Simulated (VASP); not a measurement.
# Co3Ir (Pm-3m) in VASP: single point with PBEsol

Aim: the single point of Co3Ir with PBEsol.

Program: VASP 6.6.1. These are calculated values, not measurements. Logs are shortened: lines on timing, memory, paths and dates and some standing lists are left out, and cuts for length are marked.

## (1) The structure

It takes space group Pm-3m (No. 221, cubic). The conventional cell has a = 3.439 Å, b = 3.439 Å, c = 3.439 Å, α = 90.00°, β = 90.00°, γ = 90.00°. Co (site symmetry 4/mmm) has 8 Co at 2.43 Å and 4 Ir at 2.43 Å as nearest neighbours. Ir (site symmetry m-3m) is surrounded by 12 Co at 2.43 Å.

The cell comes from a database or a generator and needn't be the stable form of this composition.

## (2) Single point, PBEsol, collinear spin, typed start

INCAR reads:

```
SYSTEM = Co3Ir
ALGO = Normal
EDIFF = 1E-6
ENCUT = 520
GGA = PS
ISIF = 2
ISMEAR = -1
ISPIN = 2
LASPH = .True.
LCHARG = .False.
LMAXMIX = 4
LORBIT = 11
LREAL = .False.
LWAVE = .False.
MAGMOM = 1.3 1.3 1.3 0
NBANDS = 30
NELM = 150
PREC = Accurate
SIGMA = 0.1
```

KPOINTS reads:

```
k-points
0
Gamma
  12 12 12
  0 0 0
```

POSCAR reads:

```
Co3Ir
1.0
    3.4392585600      0.0000000000      0.0000000000
    0.0000000000      3.4392585600      0.0000000000
    0.0000000000      0.0000000000      3.4392585600
Co Ir
3 1
Direct
    0.0000000000      0.5000000000      0.5000000000
    0.5000000000      0.0000000000      0.5000000000
    0.5000000000      0.5000000000      0.0000000000
    0.0000000000      0.0000000000      0.0000000000
```

Potentials or basis: VASP PAW PBE potentials, release 64 (Co, Ir).

Command:

```
$ cat potpaw_PBE.64/Co/POTCAR potpaw_PBE.64/Ir/POTCAR > POTCAR
$ mpirun -np 1 vasp_std > vasp.out
```

OUTCAR:

```text
SYSTEM = Co3Ir
   EDIFF = 1E-6
   ENCUT = 520
   GGA = PS
   ISIF = 2
   ISMEAR = -1
   ISPIN = 2
   LASPH = .True.
   LORBIT = 11
   LREAL = .False.
   NELM = 150
   PREC = Accurate

 ion  position               nearest neighbor table
   1  0.000  0.500  0.500-   2 2.43   3 2.43   4 2.43   3 2.43   4 2.43   2 2.43   4 2.43   4 2.43
                             2 2.43   3 2.43   3 2.43   2 2.43
   2  0.500  0.000  0.500-   1 2.43   3 2.43   4 2.43   3 2.43   4 2.43   1 2.43   3 2.43   3 2.43
                             1 2.43   4 2.43   4 2.43   1 2.43
   3  0.500  0.500  0.000-   1 2.43   2 2.43   4 2.43   1 2.43   2 2.43   2 2.43   4 2.43   2 2.43
                             1 2.43   4 2.43   1 2.43   4 2.43
   4  0.000  0.000  0.000-   1 2.43   2 2.43   3 2.43   1 2.43   2 2.43   1 2.43   3 2.43   1 2.43
                             2 2.43   3 2.43   2 2.43   3 2.43

  LATTYP: Found a simple cubic cell.
 ALAT       =     3.4392585600

  Lattice vectors:

 A1 = (   3.4392585600,   0.0000000000,   0.0000000000)
 A2 = (   0.0000000000,   3.4392585600,   0.0000000000)
 A3 = (   0.0000000000,   0.0000000000,   3.4392585600)

Analysis of symmetry for initial positions (statically):
=====================================================================
 Subroutine PRICEL returns:
 Original cell was already a primitive cell.

 Routine SETGRP: Setting up the symmetry group for a
 simple cubic supercell.

 Subroutine GETGRP returns: Found 48 space group operations
 (whereof 48 operations were pure point group operations)
 out of a pool of 48 trial point group operations.

The static configuration has the point symmetry O_h .

Analysis of symmetry for dynamics (positions and initial velocities):
=====================================================================
 Subroutine PRICEL returns:
 Original cell was already a primitive cell.

 Routine SETGRP: Setting up the symmetry group for a
 simple cubic supercell.

 Subroutine GETGRP returns: Found 48 space group operations
 (whereof 48 operations were pure point group operations)
 out of a pool of 48 trial point group operations.

The dynamic configuration has the point symmetry O_h .

Analysis of structural, dynamic, and magnetic symmetry:
=====================================================================
 Subroutine PRICEL returns:
 Original cell was already a primitive cell.

 Routine SETGRP: Setting up the symmetry group for a
 simple cubic supercell.

 Subroutine GETGRP returns: Found 48 space group operations
 (whereof 48 operations were pure point group operations)
 out of a pool of 48 trial point group operations.

The overall configuration has the point symmetry O_h .

 Subroutine INISYM returns: Found 48 space group operations
 (whereof 48 operations are pure point group operations),
 and found     1 'primitive' translations

----------------------------------------------------------------------------------------

                                     Primitive cell

  volume of cell :      40.6813

  direct lattice vectors                    reciprocal lattice vectors
     3.439258560  0.000000000  0.000000000     0.290760343  0.000000000  0.000000000
     0.000000000  3.439258560  0.000000000     0.000000000  0.290760343  0.000000000
     0.000000000  0.000000000  3.439258560     0.000000000  0.000000000  0.290760343

  length of vectors
     3.439258560  3.439258560  3.439258560     0.290760343  0.290760343  0.290760343

  position of ions in fractional coordinates (direct lattice)
     0.000000000  0.500000000  0.500000000
     0.500000000  0.000000000  0.500000000
     0.500000000  0.500000000  0.000000000
     0.000000000  0.000000000  0.000000000

  ion indices of the primitive-cell ions
   primitive index   ion index
                 1           1
                 2           2
                 3           3
                 4           4

----------------------------------------------------------------------------------------

 KPOINTS: k-points

Automatic generation of k-mesh.
 Grid dimensions read from file:
 generate k-points for:   12   12   12

 Generating k-lattice:

  Cartesian coordinates                     Fractional coordinates (reciprocal lattice)
     0.024230029  0.000000000  0.000000000     0.083333333  0.000000000  0.000000000
     0.000000000  0.024230029  0.000000000     0.000000000  0.083333333  0.000000000
     0.000000000  0.000000000  0.024230029     0.000000000  0.000000000  0.083333333

  Length of vectors
     0.024230029  0.024230029  0.024230029

  Shift w.r.t. Gamma in fractional coordinates (k-lattice)
     0.000000000  0.000000000  0.000000000

 Subroutine IBZKPT returns following result:
 ===========================================

 Found     84 irreducible k-points:

 Following reciprocal coordinates:
            Coordinates               Weight
  0.000000  0.000000  0.000000      1.000000
  0.083333  0.000000  0.000000      6.000000
  0.166667  0.000000  0.000000      6.000000
  0.250000  0.000000  0.000000      6.000000
  0.333333  0.000000  0.000000      6.000000
  0.416667  0.000000  0.000000      6.000000
[... 16 lines left out ...]
  0.333333  0.333333  0.000000     12.000000
  0.416667  0.333333  0.000000     24.000000
 [... further k-points ...]
   k-points           NKPTS =     84   k-points in BZ     NKDIM =     84   number of bands    NBANDS=     30
   number of dos      NEDOS =    301   number of ions     NIONS =      4
   total plane-waves  NPLWV =  21952
   dimension x,y,z NGX =    28 NGY =   28 NGZ =   28
   dimension x,y,z NGXF=    56 NGYF=   56 NGZF=   56
   ions per type =               3   1
   NGX,Y,Z   is equivalent  to a cutoff of  13.53, 13.53, 13.53 a.u.
   NGXF,Y,Z  is equivalent  to a cutoff of  27.07, 27.07, 27.07 a.u.
 SYSTEM =  Co3Ir
   PREC   = accura    normal or accurate (medium, high low for compatibility)
   ISTART =      0    job   : 0-new  1-cont  2-samecut
   ICHARG =      2    charge: 1-file 2-atom 10-const
   ISPIN  =      2    spin polarized calculation?
   LNONCOLLINEAR =      F non collinear calculations
   LSORBIT =      F    spin-orbit coupling
   LASPH  =      T    aspherical Exc in radial PAW
   ENCUT  =  520.0 eV  38.22 Ry    6.18 a.u.   6.39  6.39  6.39*2*pi/ulx,y,z
   NELM   =    150;   NELMIN=  2; NELMDL= -5     # of ELM steps
   EDIFF  = 0.1E-05   stopping-criterion for ELM
   LREAL  =      F    real-space projection
   EDIFFG = 0.1E-04   stopping-criterion for IOM
   NSW    =      0    number of steps for IOM
   IBRION =     -1    ionic relax: 0-MD 1-quasi-New 2-CG
   NFREE  =      0    steps in history (QN), initial steepest desc. (CG)
   ISIF   =      2    stress and relaxation
   ISYM   =      2    0-nonsym 1-usesym 2-fastsym
   POTIM  = 0.5000    time-step for ionic-motion
   TEBEG  =    0.0;   TEEND  =   0.0 temperature during run
   PSTRESS=    0.0 pullay stress
   NELECT =      36.0000    total number of electrons
   NUPDOWN=      -1.0000    fix difference up-down
   EMIN   =  10.00;   EMAX   =-10.00  energy-range for DOS
   EFERMI =   0.00;   METHOD = LEGACY
   ISMEAR =    -1;   SIGMA  =   0.10  broadening in eV -4-tet -1-fermi 0-gaus
   EFERMI_NEDOS =   21; number of points for ismear=-14 and -15
   IALGO  =     38    algorithm
   IMIX   =      4    mixing-type and parameters
     AMIX     =   0.40;   BMIX     =  1.00
     AMIX_MAG =   1.60;   BMIX_MAG =  1.00
  volume/ion in A,a.u.               =      10.17        68.63
  Fermi-wavevector in a.u.,A,eV,Ry     =   1.571728  2.970136 33.610883  2.470330
  Thomas-Fermi vector in A             =   2.673269
   LORBIT       =     11    0 simple, 1 ext, 2 COOP (PROOUT), +10 PAW based schemes
   GGA     = PS    functional components
   LHFCALC =     F    Hartree Fock is set to
   AEXX    =    0.0000 exact exchange contribution
   IVDW    =     0    specifies the selected vdW correction
   LEPSILON=     F    determine dielectric tensor
   LRPA    =     F    only Hartree local field effects (RPA)
 spin polarized calculation
  energy-cutoff  :      520.00
  volume of cell :       40.68
 maximum number of plane-waves:      1109
 NGX is ok and might be reduce to    28
   NGX = 13   NGY = 13   NGZ = 13

 number of electron      36.0000007 magnetization       2.1352184

 Free energy of the ion-electron system (eV)
  ---------------------------------------------------
  ext. energy  EPLUGINS =         0.00000000
  ---------------------------------------------------
  free energy    TOTEN  =       -32.57339018 eV

  energy without entropy =      -32.38523242  energy(sigma->0) =      -32.47931130

 E-fermi :  12.2471     XC(G=0): -14.5778

 val. band max:       12.2459991396   @ k =   0.0833   0.0833   0.0833
 cond. band min:      12.2476951240   @ k =   0.4167   0.3333   0.2500
 fundamental gap:      0.0016959844
 Fermi energy:        12.2470654621

 spin component 1

 k-point     1 :       0.0000    0.0000    0.0000
  band No.  band energies     occupation
      1       1.6235      1.00000
      2       4.8444      1.00000
      3       4.8444      1.00000
      4       6.1512      1.00000
      5       6.1512      1.00000
      6       6.1512      1.00000
[... 781 lines left out ...]
     29      27.9714      0.00000
     30      28.3733      0.00000

 [... further k-points ...]

 spin component 2

 k-point     1 :       0.0000    0.0000    0.0000
  band No.  band energies     occupation
      1       1.6639      1.00000
      2       5.0717      1.00000
      3       5.0717      1.00000
      4       6.4509      1.00000
      5       6.4509      1.00000
      6       6.4509      1.00000
[... 781 lines left out ...]
     29      28.1682      0.00000
     30      28.5119      0.00000

 [... further k-points ...]
[... 5 lines left out ...]
  --------------------------------------------------------------------------------------
  -------------------------------------------------------------------------------------
  Total        8.1544236      8.1544236      8.1544236      0.0000000      0.0000000     -0.0000000
  in kB      321.1510663    321.1510663    321.1510663      0.0000000      0.0000000     -0.0000000
  external PRESSURE =     321.1510663 kB  Pullay stress =       0.0000000 kB

 VOLUME and BASIS-vectors are now :
 -----------------------------------------------------------------------------
  energy-cutoff  :      520.00
  volume of cell :       40.68
      direct lattice vectors                 reciprocal lattice vectors
     3.439258560  0.000000000  0.000000000     0.290760343  0.000000000  0.000000000
     0.000000000  3.439258560  0.000000000     0.000000000  0.290760343  0.000000000
     0.000000000  0.000000000  3.439258560     0.000000000  0.000000000  0.290760343

 POSITION                                       TOTAL-FORCE (eV/Angst)
 -----------------------------------------------------------------------------------
      0.00000      1.71963      1.71963         0.000000      0.000000      0.000000
      1.71963      0.00000      1.71963         0.000000      0.000000      0.000000
      1.71963      1.71963      0.00000         0.000000      0.000000      0.000000
      0.00000      0.00000      0.00000         0.000000      0.000000      0.000000
 -----------------------------------------------------------------------------------
    total drift:                                0.000000      0.000000      0.000000

  FREE ENERGIE OF THE ION-ELECTRON SYSTEM (eV)
  ---------------------------------------------------
  free  energy   TOTEN  =       -32.5733901783 eV

  energy  without entropy=      -32.3852324171  energy(sigma->0) =      -32.47931130

 total charge

# of ion       s       p       d       tot
------------------------------------------
    1        0.535   0.679   7.410   8.625
    2        0.535   0.679   7.410   8.625
    3        0.535   0.679   7.410   8.625
    4        0.822   0.874   7.145   8.841
--------------------------------------------------
tot          2.428   2.912  29.376  34.716

 magnetization (x)

# of ion       s       p       d       tot
------------------------------------------
    1       -0.005  -0.013   0.676   0.658
    2       -0.005  -0.013   0.676   0.658
    3       -0.005  -0.013   0.676   0.658
    4       -0.007  -0.028   0.179   0.145
--------------------------------------------------
tot         -0.022  -0.067   2.207   2.117
```

It took 2.3 min on 1 thread of Intel Xeon 6975P-C (Granite Rapids), shared host; peak memory 0.28 GiB.

Results:

| Quantity | Value |
| --- | --- |
| Free energy | -32.5734 eV |
| Pressure | 32.1 GPa |
| Band gap on the k mesh | none (metal or under the smearing width) |
| Net moment | 2.14 μB per cell |
| Site moments | Co +0.66; Ir +0.14 μB |
| Valence electrons inside the program's atomic spheres | Co 8.62; Ir 8.84 |

Caveat: the pressure on the cell as given is tens of GPa; the PAW data sets were made with another functional, which shifts forces and pressure a little. The run has no spin-orbit coupling, so splittings on Ir are missing.
